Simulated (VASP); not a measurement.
Input of a VASP 6.6.1 run:

Contents of INCAR:

```
  PREC = Accurate
  ENCUT = 520
  EDIFF = 1E-6
  ISMEAR = -1
  SIGMA = 0.05
  LREAL = Auto
  LASPH = True
  NELM = 100
  ALGO = Fast
  ISIF = 2
  LWAVE = False
  LCHARG = False
  GGA = PE
  IVDW = 12
  NBANDS = 48
```

KPOINTS

```
regular mesh
0
Gamma
  2 2 2
```

POSCAR

```
H15Br4N4
1.0
   -4.0800000000      4.0800000000      4.0800000000
    4.0800000000     -4.0800000000      4.0800000000
    4.0800000000      4.0800000000     -4.0800000000
H Br N
15 4 4
Direct
    0.0475980392      0.0025367647      0.1503799020
    1.0592647059      0.6689828431      0.5453063725
    0.5166911765      0.8931617647      0.6164215686
    0.3269485294      0.4897426471      0.0476225490
    0.2669240196     -0.2669730392      0.3091666667
   -0.0729534314      0.0424264706      0.9002573529
    0.0139950980      0.3965073529      0.3565808824
    0.4503186275      0.0465318627      0.5139338235
    0.3092892157      0.3246078431     -0.1869607843
    0.1523161765      0.5243137255      0.6701102941
    0.2117401961      1.1514705882      0.0771813725
   -0.1561764706      0.4063480392      0.4798039216
    1.0293014706     -0.1345465686     -0.0707352941
    0.5417769608     -0.1135906863      0.3666421569
    0.5575980392      0.5711519608     -0.0127450980
    0.6169362745      0.5248406863      0.5542279412
   -0.1018504902     -0.0910661765      0.4354411765
   -0.0826593137      0.4912254902      0.0404044118
    0.5212254902      0.0616421569     -0.0211764706
    0.0586887255      0.0167401961      0.0109436275
    0.3750612745      0.5009558824     -0.0925122549
    0.4534926471     -0.1007475490      0.4592156863
    0.0231617647      0.5004534314      0.5133946078
```

Potentials or basis: VASP PAW PBE potentials, release 64 (H, Br, N).

Launch:

```sh
$ cat potpaw_PBE.64/H/POTCAR potpaw_PBE.64/Br/POTCAR potpaw_PBE.64/N/POTCAR > POTCAR
$ mpirun -np 1 vasp_std > vasp.out
```

(1) Estimate the dispersion energy per atom.

(2) Estimate the band gap on the k mesh.

(3) Predict the pressure.

## Answers

(1) -0.078 eV.

(2) none (metal or under the smearing width).

(3) -1.3 GPa.

Caveat: the k mesh is coarse (spacing up to 0.54 Å⁻¹), so the values aren't converged; an odd number of electrons without spin polarisation forces a metal; a magnetic or distorted state may lie lower.

Cost: the PBE+D3(BJ) single point behind this (23 atoms in its input) took 2.5 min of wall time on one MPI rank of Intel Xeon Platinum 8488C (Sapphire Rapids). The host was shared with other jobs.
